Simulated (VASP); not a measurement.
# K2CdSe2O6 (R-3m) in VASP: a series of runs

The runs below take K2CdSe2O6 through single point, with PBE, LDA, PBEsol, r2SCAN.

All numbers are computed with VASP 6.6.1; they aren't measurements. Logs are shortened: lines on timing, memory, paths and dates and some standing lists are left out, and cuts for length are marked.

**1. The cell of the first run**

It takes space group R-3m (No. 166, trigonal). Conventional cell: a = 5.698 Å, b = 5.698 Å, c = 18.949 Å, α = 90.00°, β = 90.00°, γ = 120.00°. Within 3.7 Å of K (site symmetry 3m) lie 9 O at 2.79 to 3.03 Å and 1 Se at 3.41 Å and 3 K at 3.49 Å. Cd (site symmetry -3m) has 6 O at 2.33 Å within 3.1 Å. Se (site symmetry 3m) has 3 O at 1.72 Å within 2.3 Å. Within 2.3 Å of O (site symmetry m) lie 1 Se at 1.72 Å.

**2. Single point, PBE**

Contents of INCAR:

```
SYSTEM = K2CdSe2O6
ALGO = Normal
EDIFF = 1E-6
ENCUT = 520
GGA = PE
ISIF = 2
ISMEAR = 0
LASPH = .True.
LCHARG = .False.
LREAL = .False.
LUSENCCL = .False.
LWAVE = .False.
NBANDS = 50
NELM = 60
PREC = Accurate
SIGMA = 0.01
```

Contents of KPOINTS:

```
k-points
0
Gamma
  2 2 2
  0 0 0
```

Contents of POSCAR:

```
K2CdSe2O6
1.0
    2.8487500000      1.6447265794      6.3162000000
   -2.8487500000      1.6447265794      6.3162000000
    0.0000000000     -3.2894531587      6.3162000000
K Cd Se O
2 1 2 6
Direct
    0.8028368916      0.8028368916      0.8028368916
    0.1971631084      0.1971631084      0.1971631084
    0.0000000000      0.0000000000      0.0000000000
    0.6229802507      0.6229802507      0.6229802507
    0.3770197493      0.3770197493      0.3770197493
    0.7422192338      0.2696209560      0.7422192338
    0.7422192338      0.7422192338      0.2696209560
    0.2696209560      0.7422192338      0.7422192338
    0.2577807662      0.7303790440      0.2577807662
    0.7303790440      0.2577807662      0.2577807662
    0.2577807662      0.2577807662      0.7303790440
```

Potentials or basis: VASP PAW PBE potentials, release 64 (K_sv, Cd, Se, O).

Started as:

```
> cat potpaw_PBE.64/K_sv/POTCAR potpaw_PBE.64/Cd/POTCAR potpaw_PBE.64/Se/POTCAR potpaw_PBE.64/O/POTCAR > POTCAR
> mpirun -np 1 vasp_std > vasp.out
```

OUTCAR:

```text
SYSTEM = K2CdSe2O6
   EDIFF = 1E-6
   ENCUT = 520
   GGA = PE
   ISIF = 2
   ISMEAR = 0
   LASPH = .True.
   LREAL = .False.
   NELM = 60
   PREC = Accurate

 ion  position               nearest neighbor table
   1  0.803  0.803  0.803-   7 2.79   6 2.79   8 2.79   2 3.49   2 3.49   2 3.49   3 3.74
   2  0.197  0.197  0.197-  11 2.79  10 2.79   9 2.79   1 3.49   1 3.49   1 3.49   3 3.74
   3  0.000  0.000  0.000-   6 2.33   8 2.33   9 2.33  10 2.33   7 2.33  11 2.33   1 3.74   2 3.74

   4  0.623  0.623  0.623-   6 1.72   8 1.72   7 1.72
   5  0.377  0.377  0.377-   9 1.72  10 1.72  11 1.72
   6  0.742  0.270  0.742-   4 1.72   3 2.33   1 2.79
   7  0.742  0.742  0.270-   4 1.72   3 2.33   1 2.79
   8  0.270  0.742  0.742-   4 1.72   3 2.33   1 2.79
   9  0.258  0.730  0.258-   5 1.72   3 2.33   2 2.79
  10  0.730  0.258  0.258-   5 1.72   3 2.33   2 2.79
  11  0.258  0.258  0.730-   5 1.72   3 2.33   2 2.79

  LATTYP: Found a trigonal (rhomboedric) cell.
 ALAT       =     7.1214383746
 COS(alpha) =     0.6799607595

  Lattice vectors:

 A1 = (   2.8487500000,   1.6447265794,   6.3162000000)
 A2 = (  -2.8487500000,   1.6447265794,   6.3162000000)
 A3 = (   0.0000000000,  -3.2894531587,   6.3162000000)

Analysis of symmetry for initial positions (statically):
=====================================================================
 Subroutine PRICEL returns:
 Original cell was already a primitive cell.

 Routine SETGRP: Setting up the symmetry group for a
 trigonal (rhombohedral) supercell.

 Subroutine GETGRP returns: Found 12 space group operations
 (whereof 12 operations were pure point group operations)
 out of a pool of 12 trial point group operations.

The static configuration has the point symmetry D_3d.

Analysis of symmetry for dynamics (positions and initial velocities):
=====================================================================
 Subroutine PRICEL returns:
 Original cell was already a primitive cell.

 Routine SETGRP: Setting up the symmetry group for a
 trigonal (rhombohedral) supercell.

 Subroutine GETGRP returns: Found 12 space group operations
 (whereof 12 operations were pure point group operations)
 out of a pool of 12 trial point group operations.

The dynamic configuration has the point symmetry D_3d.

 Subroutine INISYM returns: Found 12 space group operations
 (whereof 12 operations are pure point group operations),
 and found     1 'primitive' translations

----------------------------------------------------------------------------------------

                                     Primitive cell

  volume of cell :     177.5641

  direct lattice vectors                    reciprocal lattice vectors
     2.848750000  1.644726579  6.316200000     0.175515577  0.101333966  0.052774347
    -2.848750000  1.644726579  6.316200000    -0.175515577  0.101333966  0.052774347
     0.000000000 -3.289453159  6.316200000     0.000000000 -0.202667931  0.052774347

  length of vectors
     7.121438375  7.121438375  7.121438375     0.209426412  0.209426412  0.209426412

  position of ions in fractional coordinates (direct lattice)
     0.802836892  0.802836892  0.802836892
     0.197163108  0.197163108  0.197163108
     0.000000000  0.000000000  0.000000000
     0.622980251  0.622980251  0.622980251
     0.377019749  0.377019749  0.377019749
     0.742219234  0.269620956  0.742219234
     0.742219234  0.742219234  0.269620956
     0.269620956  0.742219234  0.742219234
     0.257780766  0.730379044  0.257780766
     0.730379044  0.257780766  0.257780766
     0.257780766  0.257780766  0.730379044

  ion indices of the primitive-cell ions
   primitive index   ion index
                 1           1
                 2           2
                 3           3
                 4           4
                 5           5
                 6           6
                 7           7
                 8           8
                 9           9
                10          10
                11          11

----------------------------------------------------------------------------------------

 KPOINTS: k-points

Automatic generation of k-mesh.
 Grid dimensions read from file:
 generate k-points for:    2    2    2

 Generating k-lattice:

  Cartesian coordinates                     Fractional coordinates (reciprocal lattice)
     0.087757789  0.050666983  0.026387174     0.500000000  0.000000000  0.000000000
    -0.087757789  0.050666983  0.026387174     0.000000000  0.500000000  0.000000000
     0.000000000 -0.101333966  0.026387174     0.000000000  0.000000000  0.500000000

  Length of vectors
     0.104713206  0.104713206  0.104713206

  Shift w.r.t. Gamma in fractional coordinates (k-lattice)
     0.000000000  0.000000000  0.000000000

 Subroutine IBZKPT returns following result:
 ===========================================

 Found      4 irreducible k-points:

 Following reciprocal coordinates:
            Coordinates               Weight
  0.000000  0.000000  0.000000      1.000000
  0.500000  0.000000  0.000000      3.000000
  0.500000  0.500000  0.000000      3.000000
  0.500000  0.500000  0.500000      1.000000
   k-points           NKPTS =      4   k-points in BZ     NKDIM =      4   number of bands    NBANDS=     50
   number of dos      NEDOS =    301   number of ions     NIONS =     11
   total plane-waves  NPLWV = 157464
   dimension x,y,z NGX =    54 NGY =   54 NGZ =   54
   dimension x,y,z NGXF=   108 NGYF=  108 NGZF=  108
   ions per type =               2   1   2   6
   NGX,Y,Z   is equivalent  to a cutoff of  12.61, 12.61, 12.61 a.u.
   NGXF,Y,Z  is equivalent  to a cutoff of  25.21, 25.21, 25.21 a.u.
 SYSTEM =  K2CdSe2O6
   PREC   = accura    normal or accurate (medium, high low for compatibility)
   ISTART =      0    job   : 0-new  1-cont  2-samecut
   ICHARG =      2    charge: 1-file 2-atom 10-const
   ISPIN  =      1    spin polarized calculation?
   LNONCOLLINEAR =      F non collinear calculations
   LSORBIT =      F    spin-orbit coupling
   LASPH  =      T    aspherical Exc in radial PAW
   ENCUT  =  520.0 eV  38.22 Ry    6.18 a.u.  13.24 13.24 13.24*2*pi/ulx,y,z
   NELM   =     60;   NELMIN=  2; NELMDL= -5     # of ELM steps
   EDIFF  = 0.1E-05   stopping-criterion for ELM
   LREAL  =      F    real-space projection
   EDIFFG = 0.1E-04   stopping-criterion for IOM
   NSW    =      0    number of steps for IOM
   IBRION =     -1    ionic relax: 0-MD 1-quasi-New 2-CG
   NFREE  =      0    steps in history (QN), initial steepest desc. (CG)
   ISIF   =      2    stress and relaxation
   ISYM   =      2    0-nonsym 1-usesym 2-fastsym
   POTIM  = 0.5000    time-step for ionic-motion
   TEBEG  =    0.0;   TEEND  =   0.0 temperature during run
   PSTRESS=    0.0 pullay stress
   NELECT =      78.0000    total number of electrons
   NUPDOWN=      -1.0000    fix difference up-down
   EMIN   =  10.00;   EMAX   =-10.00  energy-range for DOS
   EFERMI =   0.00;   METHOD = LEGACY
   ISMEAR =     0;   SIGMA  =   0.01  broadening in eV -4-tet -1-fermi 0-gaus
   EFERMI_NEDOS =   21; number of points for ismear=-14 and -15
   IALGO  =     38    algorithm
   IMIX   =      4    mixing-type and parameters
     AMIX     =   0.40;   BMIX     =  1.00
     AMIX_MAG =   1.60;   BMIX_MAG =  1.00
  volume/ion in A,a.u.               =      16.14       108.93
  Fermi-wavevector in a.u.,A,eV,Ry     =   1.244480  2.351726 21.071762  1.548731
  Thomas-Fermi vector in A             =   2.378745
   LORBIT       =      0    0 simple, 1 ext, 2 COOP (PROOUT), +10 PAW based schemes
   GGA     = PE    functional components
   LHFCALC =     F    Hartree Fock is set to
   AEXX    =    0.0000 exact exchange contribution
   IVDW    =     0    specifies the selected vdW correction
   LEPSILON=     F    determine dielectric tensor
   LRPA    =     F    only Hartree local field effects (RPA)
 non-spin polarized calculation
 Gauss-broadening in eV      SIGMA  =   0.01
  energy-cutoff  :      520.00
  volume of cell :      177.56
 maximum number of plane-waves:      4842
 NGX is ok and might be reduce to    54
   NGX = 27   NGY = 27   NGZ = 27

 number of electron      78.0000000 magnetization

 Free energy of the ion-electron system (eV)
  ---------------------------------------------------
  ext. energy  EPLUGINS =         0.00000000
  ---------------------------------------------------
  free energy    TOTEN  =       -53.50311665 eV

  energy without entropy =      -53.50311665  energy(sigma->0) =      -53.50311665

 E-fermi :   0.6552     XC(G=0):  -9.4458

 val. band max:        0.6077446131   @ k =   0.5000   0.0000   0.0000
 cond. band min:       4.4456044639   @ k =   0.0000   0.0000   0.0000
 fundamental gap:      3.8378598508
 Fermi energy:         0.6552426301

 k-point     1 :       0.0000    0.0000    0.0000
  band No.  band energies     occupation
      1     -27.1999      2.00000
      2     -27.1191      2.00000
      3     -19.2628      2.00000
      4     -19.0805      2.00000
      5     -16.5233      2.00000
      6     -16.5233      2.00000
[... 42 lines left out ...]
     49       9.8749      0.00000
     50       9.8826      0.00000

 k-point     2 :       0.5000    0.0000    0.0000
  band No.  band energies     occupation
      1     -27.1722      2.00000
      2     -27.1456      2.00000
      3     -19.1587      2.00000
      4     -19.0924      2.00000
      5     -16.7194      2.00000
      6     -16.5913      2.00000
[... 42 lines left out ...]
     49       9.7199      0.00000
     50       9.7415      0.00000

 k-point     3 :       0.5000    0.5000    0.0000
  band No.  band energies     occupation
      1     -27.1723      2.00000
      2     -27.1455      2.00000
      3     -19.1280      2.00000
      4     -19.1255      2.00000
      5     -16.7110      2.00000
      6     -16.5998      2.00000
[... 42 lines left out ...]
     49       9.4711      0.00000
     50       9.6988      0.00000

 k-point     4 :       0.5000    0.5000    0.5000
  band No.  band energies     occupation
      1     -27.1995      2.00000
      2     -27.1192      2.00000
      3     -19.2495      2.00000
      4     -19.1008      2.00000
      5     -16.5406      2.00000
      6     -16.5406      2.00000
[... 42 lines left out ...]
     49       9.5543      0.00000
     50       9.7684      0.00000

------------------------ aborting loop because EDIFF is reached ----------------------------------------

  FORCE on cell =-STRESS in cart. coord.  units (eV):
  Direction    XX          YY          ZZ          XY          YZ          ZX
  --------------------------------------------------------------------------------------
  -------------------------------------------------------------------------------------
  Total        4.0505855      4.0505855      3.0456818      0.0000000      0.0000000      0.0000000
  in kB       36.5488074     36.5488074     27.4814682      0.0000000      0.0000000      0.0000000
  external PRESSURE =      33.5263610 kB  Pullay stress =       0.0000000 kB

 VOLUME and BASIS-vectors are now :
 -----------------------------------------------------------------------------
  energy-cutoff  :      520.00
  volume of cell :      177.56
      direct lattice vectors                 reciprocal lattice vectors
     2.848750000  1.644726579  6.316200000     0.175515577  0.101333966  0.052774347
    -2.848750000  1.644726579  6.316200000    -0.175515577  0.101333966  0.052774347
     0.000000000 -3.289453159  6.316200000     0.000000000 -0.202667931  0.052774347

 POSITION                                       TOTAL-FORCE (eV/Angst)
 -----------------------------------------------------------------------------------
      0.00000      0.00000     15.21264         0.000000     -0.000000     -0.004270
      0.00000      0.00000      3.73596         0.000000      0.000000      0.004270
      0.00000      0.00000      0.00000         0.000000     -0.000000      0.000000
      0.00000      0.00000     11.80460         0.000000      0.000000      0.261589
      0.00000      0.00000      7.14400         0.000000     -0.000000     -0.261589
      1.34631     -0.77729     11.07899         0.095186     -0.054955     -0.106936
      0.00000      1.55459     11.07899         0.000000      0.109911     -0.106936
     -1.34631     -0.77729     11.07899        -0.095186     -0.054955     -0.106936
     -1.34631      0.77729      7.86961        -0.095186      0.054955      0.106936
      1.34631      0.77729      7.86961         0.095186      0.054955      0.106936
      0.00000     -1.55459      7.86961         0.000000     -0.109911      0.106936
 -----------------------------------------------------------------------------------
    total drift:                                0.000000      0.000000     -0.000000

  FREE ENERGIE OF THE ION-ELECTRON SYSTEM (eV)
  ---------------------------------------------------
  free  energy   TOTEN  =       -53.5031166534 eV

  energy  without entropy=      -53.5031166534  energy(sigma->0) =      -53.50311665
```

Run time: 36 s. Hardware: 1 × NVIDIA H100 80GB with 1 thread of Intel Xeon Platinum 8481C at 2.70GHz (Sapphire Rapids), shared host; peak memory 1.3 GiB.

Results:

```
Free energy            : -53.5031 eV
Pressure               : 3.4 GPa
Largest force          : 0.262 eV/Å
Band gap on the k mesh : 3.84 eV, indirect (least direct gap 4.04 eV)
```

Forces on the atoms (eV/Å):
```
K    0.000  0.000 -0.004
K    0.000  0.000  0.004
Cd   0.000  0.000  0.000
Se   0.000  0.000  0.262
Se   0.000  0.000 -0.262
O    0.095 -0.055 -0.107
O    0.000  0.110 -0.107
O   -0.095 -0.055 -0.107
O   -0.095  0.055  0.107
O    0.095  0.055  0.107
O    0.000 -0.110  0.107
```

Stress tensor (GPa, compression positive):
```
3.65 0.00 0.00
0.00 3.65 0.00
0.00 0.00 2.75
```

Caveat: the k points lie up to 0.66 Å⁻¹ apart. A k mesh can miss the band edges.

**3. Single point, LDA**

Contents of INCAR:

```
SYSTEM = K2CdSe2O6
  ALGO = Normal
  EDIFF = 1E-6
  ENCUT = 520
  ISIF = 2
  ISMEAR = 0
  LASPH = .True.
  LCHARG = .True.
  LELF = .True.
  LREAL = .False.
  LUSENCCL = .False.
  LVHAR = .True.
  LWAVE = .False.
  NBANDS = 50
  NELM = 100
  PREC = Accurate
  SIGMA = 0.01
```

KPOINTS is that of step 2.

POSCAR is that of step 2.

Potentials or basis: VASP PAW LDA potentials, release 64 (K_sv, Cd, Se, O).

Started as:

```
> cat potpaw_LDA.64/K_sv/POTCAR potpaw_LDA.64/Cd/POTCAR potpaw_LDA.64/Se/POTCAR potpaw_LDA.64/O/POTCAR > POTCAR
> mpirun -np 1 vasp_std > vasp.out
```

Run time: 30 s. Hardware: 1 × NVIDIA H100 80GB with 1 thread of Intel Xeon Platinum 8481C at 2.70GHz (Sapphire Rapids), shared host; peak memory 1.3 GiB.

The run converged. Its results:

```
Free energy            : -60.5641 eV
Pressure               : -3.6 GPa
Largest force          : 0.277 eV/Å
Band gap on the k mesh : 3.65 eV, indirect (least direct gap 3.83 eV)
```

Forces in eV/Å, atoms in the order of the input:
```
K    0.000  0.000  0.087
K    0.000  0.000 -0.087
Cd   0.000  0.000  0.000
Se   0.000  0.000 -0.277
Se   0.000  0.000  0.277
O   -0.102  0.059  0.217
O    0.000 -0.117  0.217
O    0.102  0.059  0.217
O    0.102 -0.059 -0.217
O   -0.102 -0.059 -0.217
O    0.000  0.117 -0.217
```

Levels at points of the mesh, in eV from the valence-band top:
| k point | band 37 | band 38 | band 39 | band 40 | band 41 | band 42 |
| --- | --- | --- | --- | --- | --- | --- |
| (0.00, 0.00, 0.00) | -0.24 | -0.24 | -0.19 | 3.65 | 4.42 | 4.42 |
| (0.50, 0.00, 0.00) | -0.50 | -0.24 | 0.00 | 4.36 | 4.51 | 5.24 |
| (0.50, 0.50, 0.00) | -0.40 | -0.17 | -0.07 | 4.30 | 4.68 | 5.28 |
| (0.50, 0.50, 0.50) | -0.30 | -0.28 | -0.24 | 4.01 | 4.43 | 4.61 |

Caveat: the k points lie up to 0.66 Å⁻¹ apart. A k mesh can miss the band edges.

(Part 1 of 2 ends here.)
